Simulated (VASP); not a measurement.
Set up this calculation in VASP 6.6.1, as the native input.

| Property | Result |
| --- | --- |
| Task | single point |
| Functional | PBEsol |
| Potentials or basis | VASP PAW PBE potentials, release 64 (In_d, Ag) |
| Cutoff | 520 eV |
| k mesh | 12 × 12 × 12 |
| Occupations | fermi-dirac, width 0.05 eV |
| Spin | no spin polarisation |
| Dipole correction | no |
| Further INCAR settings | ALGO = Normal; EDIFF = 1e-07; NBANDS = 19 |

The structure of InAg lies in POSCAR:

```
InAg
1.0
    3.4244219107      0.0000000000      0.0000000000
    0.0000000000      3.4244219107      0.0000000000
    0.0000000000      0.0000000000      3.4244219107
In Ag
1 1
Direct
    0.5000000000      0.5000000000      0.5000000000
    0.0000000000      0.0000000000      0.0000000000
```

The input as run:

INCAR

```
SYSTEM = InAg
PREC = Accurate
ENCUT = 520
EDIFF = 1E-7
ISMEAR = -1
SIGMA = 0.05
LREAL = .FALSE.
LASPH = .TRUE.
NELM = 60
ALGO = Normal
ISIF = 2
LWAVE = .FALSE.
LCHARG = .FALSE.
GGA = PS
NBANDS = 19
```

KPOINTS

```
Automatic mesh
0
G
  12 12 12
  0 0 0
```

Potentials or basis: VASP PAW PBE potentials, release 64 (In_d, Ag).

Launch:

```sh
$ cat potpaw_PBE.64/In_d/POTCAR potpaw_PBE.64/Ag/POTCAR > POTCAR
$ mpirun -np 1 vasp_std > vasp.out
```

Results of the run:

| Item | Value |
| --- | --- |
| Pressure | 0.0 GPa |
| Band gap on the k mesh | zero (band 12 reaches 12.04 eV, above the bottom of band 13 at 7.78 eV) |

Caveat: the PAW data sets were made with another functional, which shifts forces and pressure a little; spin-orbit coupling is left out, which moves the levels of the heavy elements.

It took 2.1 min on 1 thread of AMD EPYC 7R13, on a shared host, peak memory 0.18 GiB.
